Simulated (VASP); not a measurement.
## Gap, carriers and strain in NiS2

Aim: the gap of NiS2, the masses at its band edges and their response to strain. The start is a computed cell from the Materials Project.

Program: VASP 6.6.1. Level of theory: PBEsol, no spin polarisation; plane waves and PAW (Ni, S), in the first sound run; inputs show where later runs differ. Results are calculated unless marked as measured.

## Step 1: Set-up

The structure is trigonal, space group R-3m (No. 166). The conventional cell has a = 3.313 Å, b = 3.313 Å, c = 18.437 Å, α = 90.00°, β = 90.00°, γ = 120.00°. Nearest to Ni lie 6 S at 2.25 Å. Nearest to S lie 3 Ni at 2.25 Å. Farther neighbours and most contacts between anions are not listed.

## Step 2: Relaxation of the atoms

The cell is kept as given; the atoms are relaxed first, so that no residual force shifts the band edges.

INCAR

```
SYSTEM = NiS2
PREC = Accurate
ENCUT = 400
EDIFF = 1E-06
NELM = 100
ISMEAR = 0
SIGMA = 0.02
LREAL = .FALSE.
ALGO = Normal
GGA = PS
NBANDS = 17
LORBIT = 11
LWAVE = .FALSE.
LCHARG = .FALSE.
KPAR = 4
IBRION = 2
NSW = 40
ISIF = 2
EDIFFG = -0.005
```

POSCAR

```
NiS2
1.0
    1.6567357990      0.9565168600      6.1458200000
   -1.6567357990      0.9565168600      6.1458200000
    0.0000000000     -1.9130337190      6.1458200000
Ni S
1 2
Direct
    0.0000000000      0.0000000000      0.0000000000
    0.6026620000      0.6026620000      0.6026620000
    0.3973380000      0.3973380000      0.3973380000
```

KPOINTS

```
Automatic mesh
0
Gamma
10 10 10
0 0 0
```

PAW data sets: Ni and S (PBE family, release 64).

Launch:

```
$ mpirun -np 4 vasp_std
```

What it wrote:

```text
[banner, memory and clock lines left out]
running    4 mpi-ranks, on    1 nodes
 distrk:  each k-point on    1 cores,    4 groups
 distr:  one band on    1 cores,    1 groups

 POSCAR found type information on POSCAR NiS
 POSCAR found :  2 types and       3 ions
|                                                                             |
|               ----> ADVICE to this user running VASP <----                  |
|                                                                             |
|     You enforced a specific xc type in the INCAR file but a different       |
|     [... a line on the potential file left out ...]
|     I HOPE YOU KNOW WHAT YOU ARE DOING!                                     |
|                                                                             |

 LDA part: xc-table for (Slater+PW92), standard interpolation
 POSCAR, INCAR and KPOINTS ok, starting setup
 FFT: planning ... GRIDC
 FFT: planning ... GRID_SOFT
 FFT: planning ... GRID
 WAVECAR not read
 entering main loop
       N       E                     dE             d eps       ncg     rms          rms(c)
DAV:   1     0.117832407717E+03    0.11783E+03   -0.85211E+03  3968   0.103E+03
DAV:   2    -0.815499463246E+01   -0.12599E+03   -0.12028E+03  4452   0.237E+02
DAV:   3    -0.187501380878E+02   -0.10595E+02   -0.10453E+02  4997   0.764E+01
DAV:   4    -0.189684071286E+02   -0.21827E+00   -0.21793E+00  5326   0.119E+01
DAV:   5    -0.189745680197E+02   -0.61609E-02   -0.61598E-02  5568   0.188E+00    0.203E+01
DAV:   6    -0.278632881905E+02   -0.88887E+01   -0.62643E+01  4140   0.185E+02    0.378E+01
DAV:   7    -0.167215437492E+02    0.11142E+02   -0.15452E+01  4923   0.968E+01    0.107E+01
DAV:   8    -0.157799220241E+02    0.94162E+00   -0.66873E+00  5762   0.565E+01    0.473E+00
DAV:   9    -0.157230227174E+02    0.56899E-01   -0.14780E+00  5236   0.203E+01    0.163E+00
DAV:  10    -0.157157888260E+02    0.72339E-02   -0.78751E-02  4881   0.289E+00    0.993E-01
DAV:  11    -0.157102783290E+02    0.55105E-02   -0.85874E-03  5654   0.174E+00    0.446E-01
DAV:  12    -0.157099671052E+02    0.31122E-03   -0.13119E-03  5715   0.293E-01    0.267E-01
DAV:  13    -0.157096673401E+02    0.29977E-03   -0.61378E-04  4721   0.578E-01    0.891E-02
DAV:  14    -0.157096685880E+02   -0.12479E-05   -0.25750E-04  5231   0.242E-01    0.307E-02
DAV:  15    -0.157096687181E+02   -0.13008E-06   -0.30972E-05  5362   0.601E-02    0.168E-02
DAV:  16    -0.157096669902E+02    0.17279E-05   -0.66639E-06  4669   0.554E-02    0.168E-03
DAV:  17    -0.157096669879E+02    0.23208E-08   -0.13117E-06  2767   0.118E-02
   1 F= -.15709667E+02 E0= -.15709667E+02  d E =-.157097E+02
 curvature:   0.00 expect dE= 0.000E+00 dE for cont linesearch  0.000E+00
 trial: gam= 0.00000 g(F)=  0.131E-01 g(S)=  0.000E+00 ort = 0.000E+00 (trialstep = 0.100E+01)
 search vector abs. value=  0.131E-01
 bond charge predicted
       N       E                     dE             d eps       ncg     rms          rms(c)
DAV:   1    -0.157152197893E+02   -0.55528E-02   -0.58384E-01  3944   0.434E+00    0.538E-01
DAV:   2    -0.157194416376E+02   -0.42218E-02   -0.47216E-02  5467   0.198E+00    0.230E-01
DAV:   3    -0.157196961196E+02   -0.25448E-03   -0.50589E-03  4794   0.166E+00    0.244E-01
DAV:   4    -0.157191273508E+02    0.56877E-03   -0.17536E-03  5027   0.102E+00    0.880E-02
DAV:   5    -0.157191256586E+02    0.16922E-05   -0.22943E-04  5354   0.145E-01    0.232E-02
DAV:   6    -0.157191241773E+02    0.14813E-05   -0.35050E-05  4393   0.495E-02    0.164E-02
DAV:   7    -0.157191249872E+02   -0.80994E-06   -0.22946E-06  4024   0.255E-02
   2 F= -.15719125E+02 E0= -.15719125E+02  d E =-.945800E-02
 trial-energy change:   -0.009458  1 .order   -0.009419   -0.013138   -0.005700
 step:   1.7265(harm=  1.7663)  dis= 0.03073  next Energy=   -15.721211 (dE=-0.115E-01)
 bond charge predicted
       N       E                     dE             d eps       ncg     rms          rms(c)
DAV:   1    -0.157191841646E+02   -0.59987E-04   -0.30954E-01  3944   0.316E+00    0.396E-01
DAV:   2    -0.157214357757E+02   -0.22516E-02   -0.25173E-02  5477   0.147E+00    0.172E-01
DAV:   3    -0.157215741455E+02   -0.13837E-03   -0.29580E-03  4821   0.127E+00    0.184E-01
DAV:   4    -0.157212523154E+02    0.32183E-03   -0.99116E-04  5005   0.762E-01    0.635E-02
DAV:   5    -0.157212536271E+02   -0.13117E-05   -0.12351E-04  5259   0.103E-01    0.161E-02
DAV:   6    -0.157212527609E+02    0.86612E-06   -0.18916E-05  4337   0.357E-02    0.126E-02
DAV:   7    -0.157212533078E+02   -0.54686E-06   -0.10892E-06  2838   0.173E-02
   3 F= -.15721253E+02 E0= -.15721253E+02  d E =-.115863E-01
 curvature:  -0.88 expect dE=-0.707E-06 dE for cont linesearch -0.707E-06
 trial: gam=-0.00776 g(F)=  0.803E-06 g(S)=  0.000E+00 ort = 0.103E-03 (trialstep = 0.115E+01)
 search vector abs. value=  0.149E-09
 reached required accuracy - stopping structural energy minimisation
```

The job ended after 52 s (4 MPI ranks of Intel Xeon 6975P-C (Granite Rapids), shared host; peak memory 1.2 GiB; 3.4 min of CPU time).

The logs omit lines about the potential files and the build; timing stands in the text.

OUTCAR, selected parts (step 2):

```text
ion  position               nearest neighbor table
   1  0.000  0.000  0.000-   2 2.25   2 2.25   3 2.25   3 2.25   2 2.25   3 2.25
   2  0.603  0.603  0.603-   1 2.25   1 2.25   1 2.25
   3  0.397  0.397  0.397-   1 2.25   1 2.25   1 2.25

  LATTYP: Found a trigonal (rhomboedric) cell.
 ALAT       =     6.4366762761
 COS(alpha) =     0.8675008250

 Subroutine GETGRP returns: Found 12 space group operations
 (whereof 12 operations were pure point group operations)

The static configuration has the point symmetry D_3d.

 Found    116 irreducible k-points:

   k-points           NKPTS =    116   k-points in BZ     NKDIM =    116   number of bands    NBANDS=     17

   dimension x,y,z NGX =    42 NGY =   42 NGZ =   42
   dimension x,y,z NGXF=    84 NGYF=   84 NGZF=   84

   ENCUT  =  400.0 eV  29.40 Ry    5.42 a.u.  10.50 10.50 10.50*2*pi/ulx,y,z

   NELECT =      22.0000    total number of electrons

 k-points in reciprocal lattice and weights: Automatic mesh
   0.00000000  0.00000000  0.00000000       0.001
   0.10000000  0.00000000  0.00000000       0.006
   0.20000000  0.00000000  0.00000000       0.006
   0.30000000  0.00000000 -0.00000000       0.006
   0.40000000  0.00000000 -0.00000000       0.006
   0.50000000  0.00000000 -0.00000000       0.003
   0.10000000  0.10000000  0.00000000       0.006
   0.20000000  0.10000000  0.00000000       0.012
   0.30000000  0.10000000 -0.00000000       0.012
[...]
-0.40000000  0.50000000  0.40000000       0.006
   0.50000000  0.50000000  0.50000000       0.001

 average (electrostatic) potential at core
       1 -87.9372       2 -87.7363       3 -87.7363

 E-fermi :   4.2902

 k-point     1 :       0.0000    0.0000    0.0000
  band No.  band energies     occupation
    ...
      7       1.4105      2.00000
      8       2.4769      2.00000
      9       3.8381      2.00000
     10       3.9752      2.00000
     11       3.9752      2.00000
     12       5.9236      0.00000
     13       5.9236      0.00000
     14      10.2124      0.00000
     15      10.2614      0.00000
     16      12.4277      0.00000
    ...

 k-point     2 :       0.1000    0.0000    0.0000
  band No.  band energies     occupation
    ...
      7       1.3378      2.00000
      8       2.3632      2.00000
      9       3.5110      2.00000
     10       3.8497      2.00000
     11       4.0137      2.00000
     12       5.4043      0.00000
     13       5.8378      0.00000
     14      10.5588      0.00000
     15      10.7994      0.00000
     16      12.1234      0.00000
    ...

 k-point     3 :       0.2000    0.0000    0.0000
  band No.  band energies     occupation
    ...
      7       1.1848      2.00000
      8       2.0470      2.00000
      9       2.9244      2.00000
     10       3.4533      2.00000
     11       4.0253      2.00000
     12       4.7522      0.00000
     13       5.7192      0.00000
     14      10.3917      0.00000
     15      11.3062      0.00000
     16      12.7529      0.00000
    ...

  Total       -0.2026326     -0.2026326     -0.1381387      0.0000000     -0.0000000      0.0000000
  in kB       -5.5557531     -5.5557532     -3.7874673      0.0000000     -0.0000000      0.0000000
  external PRESSURE =      -4.9663245 kB  Pullay stress =       0.0000000 kB

  energy-cutoff  :      400.00
  volume of cell :       58.44
      direct lattice vectors                 reciprocal lattice vectors
     1.656735799  0.956516860  6.145820000     0.301798271  0.174243313  0.054237406
    -1.656735799  0.956516860  6.145820000    -0.301798271  0.174243313  0.054237406
     0.000000000 -1.913033719  6.145820000     0.000000000 -0.348486626  0.054237406

 POSITION                                       TOTAL-FORCE (eV/Angst)
 -----------------------------------------------------------------------------------
      0.00000      0.00000      0.00000         0.000000      0.000000      0.000000
      0.00000      0.00000     11.14229         0.000000      0.000000      0.002885
      0.00000      0.00000      7.29517         0.000000     -0.000000     -0.002885
 -----------------------------------------------------------------------------------
    total drift:                                0.000000      0.000000      0.000000

  FREE ENERGIE OF THE ION-ELECTRON SYSTEM (eV)
  ---------------------------------------------------
  free  energy   TOTEN  =       -15.7212533078 eV

  energy  without entropy=      -15.7212533078  energy(sigma->0) =      -15.72125331

 reached required accuracy - stopping structural energy minimisation

 total charge
# of ion       s       p       d       tot
------------------------------------------
    1        0.508   0.730   8.320   9.558
    2        1.365   2.252   0.000   3.617
    3        1.365   2.252   0.000   3.617
--------------------------------------------------
tot          3.238   5.234   8.320  16.791

[... 3 further parts left out ...]
```

CONTCAR:

```
NiS2
   1.00000000000000
     1.6567357990000000    0.9565168600000000    6.1458199999999996
    -1.6567357990000000    0.9565168600000000    6.1458199999999996
     0.0000000000000000   -1.9130337190000000    6.1458199999999996
  Ni              S
     1     2
Direct
     0.0000000000000000    0.0000000000000000    0.0000000000000000
     0.6043289795567702    0.6043289795567702    0.6043289795567702
     0.3956710204432298    0.3956710204432298    0.3956710204432298
```

This run has no spin polarisation, although Ni can carry a moment. The gap is read on the k-mesh alone, so it is an upper bound where the band edges lie off the mesh. LASPH is off, so gradient terms of the non-spherical density inside the spheres are left out; for open d or f shells this can shift gaps and moments. The PAW data sets were made with PBE, which is usual practice but a small mismatch for other functionals. The run keeps the 12 symmetry operations of its start, so it cannot find a distortion of lower symmetry.

Step by step:

```tsv
step	energy less that of the first step (eV)	largest force (eV/Å)
1	0.0000	0.3690
2	-0.0095	0.1601
3	-0.0116	0.0029
```

The atoms that moved most (Å):

```tsv
atom	dx	dy	dz	length
S3	0.000	0.000	-0.031	0.031
S2	0.000	0.000	0.031	0.031
```

Final coordinates:

```xyz
3
Lattice="1.6567 0.9565 6.1458 -1.6567 0.9565 6.1458 0.0000 -1.9130 6.1458" Properties=species:S:1:pos:R:3 pbc="T T T"
Ni    0.0000    0.0000    0.0000
S     0.0000    0.0000   11.1423
S     0.0000    0.0000    7.2952
```

Numbers from this step:

| Quantity | Value |
| --- | --- |
| SCF cycles | 31 |
| electrons | 22 |
| bands | 17 |
| irreducible k-points | 116 |
| symmetry operations | 12 |
| free energy (TOTEN) | -15.72 eV |
| Fermi energy | 4.290 eV |
| pressure | -0.4966 GPa |
| metallic | no |
| valence top at k | -0.1, 0.1, 0 |
| conduction bottom at k | 0.3, 0.3, 0.1 |
| least direct gap at k | 0.2, 0.2, 0 |
| gap on the k-mesh | 0.2566 eV |
| least direct gap on the k-mesh | 0.4845 eV |

The relaxation ends 3.9 meV an atom lower, with a largest force of 0.0029 eV/Å.

(Continued in part 2 of 9.)

[Lines on the potential files, build, host, timing and source positions are cut from VASP's logs without a mark.]

[Logs are printed without paths, hosts, clocks, repeated set-up lines and the standing remarks that a program may print on its own settings, such as how far it seeks lower states.]

[Hosts, paths, dates, database ids (printed as entryN), source tags and the programs' standing remarks are cut or masked in the printed files.]

[In band tables of VASP the shares of atoms and orbitals are scaled to a sum of 1 inside the atoms' spheres.]
